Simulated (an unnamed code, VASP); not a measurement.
## SnPt3: VASP beside the unnamed code

```
Sn Pt
1.0
     4.00000    0.00000    0.00000
     0.00000    4.00000    0.00000
     0.00000    0.00000    4.00000
Sn Pt
1 3
Direct
  0.00000 0.00000 0.00000
  0.00000 0.50000 0.50000
  0.50000 0.00000 0.50000
  0.50000 0.50000 0.00000
```

Alike in both runs: task single point; functional PBE; k mesh 10 × 10 × 10; occupations gaussian, width 0.05 eV; collinear spin.

|  | VASP | unnamed code |
| --- | --- | --- |
| version | VASP 6.6.1 | unnamed code |
| potentials or method | VASP PAW PBE potentials, release 64 (Sn_d, Pt) | scalar-relativistic, plane waves, PAW |
| plane-wave cutoff (eV) | 520 | 420 |
| valence electrons in the cell | 44 | 68 |

|  | VASP | unnamed code | unnamed code less VASP |
| --- | --- | --- | --- |
| gap on the k mesh at the Fermi level (eV) | none | none | - |
| pressure (GPa) | 9.9 | 10.1 | +0.15 |
| net moment per atom (μB) | 0.00 | 0.00 | 0.000 |

A gap of «none» marks a metal or a gap that the smearing closes. With one functional, cell and mesh, what is left measures potentials, basis and numerics. The two sets of potentials don't hold the same shells in valence. The unnamed code warned: «seeded_moment_not_kept».

Spin-orbit coupling is left out, which matters for the levels of Pt.

How long it took:

|  | VASP | unnamed code |
| --- | --- | --- |
| wall time | not given | 22 s |
| run on | 1 core | 2 threads |
| processor | Intel Xeon Platinum 8259CL (Skylake/Cascade Lake) | Arm Neoverse N1 |
| launch command | `mpirun -np 1 vasp_std > vasp.out` | `dft run input.yaml --threads 2 --pin off --max-ram 5120MiB --backend cpu --events-out ev --progress --plain --runs-dir out` |

Each run was timed once on a host shared with other jobs, which can slow it. A run may also have computed things that aren't shown. The unnamed code was a development build. These times show the scale of the cost.
